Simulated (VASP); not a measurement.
Input of a VASP 6.6.1 run:

The input INCAR:

```
PREC = Accurate
ENCUT = 520
EDIFF = 1E-6
ISMEAR = -1
SIGMA = 0.05
LREAL = F
LASPH = T
NELM = 80
ALGO = Normal
ISIF = 2
LWAVE = F
LCHARG = F
GGA = VW
NBANDS = 11
```

Contents of KPOINTS:

```
Automatic mesh
0
Gamma
  8 8 8
```

The input POSCAR:

```
Si
1.0
    0.0000000000      2.7003441282      2.7003441282
    2.7003441282      0.0000000000      2.7003441282
    2.7003441282      2.7003441282      0.0000000000
Si
2
Direct
    0.5000000000      0.5000000000      0.5000000000
    0.7500000000      0.7500000000      0.7500000000
```

Potentials or basis: VASP PAW PBE potentials, release 64 (Si).

Launch:

```sh
$ cat potpaw_PBE.64/Si/POTCAR > POTCAR
$ mpirun -np 1 vasp_std > vasp.out
```

Question: Estimate the pressure.

Answer: 0.5 GPa.

Question: Predict the band gap on the k mesh.

Answer: 0.49 eV, indirect (least direct gap 2.53 eV).

Caveat: the PAW data sets were made with another functional, which shifts forces and pressure a little. A k mesh can miss the band edges.

Time and hardware: the SVWN5 single point behind this (2 atoms in its input) took 6.2 s of wall time on one MPI rank of Intel Xeon Platinum 8488C (Sapphire Rapids). The host was shared with other jobs, which can slow a run.
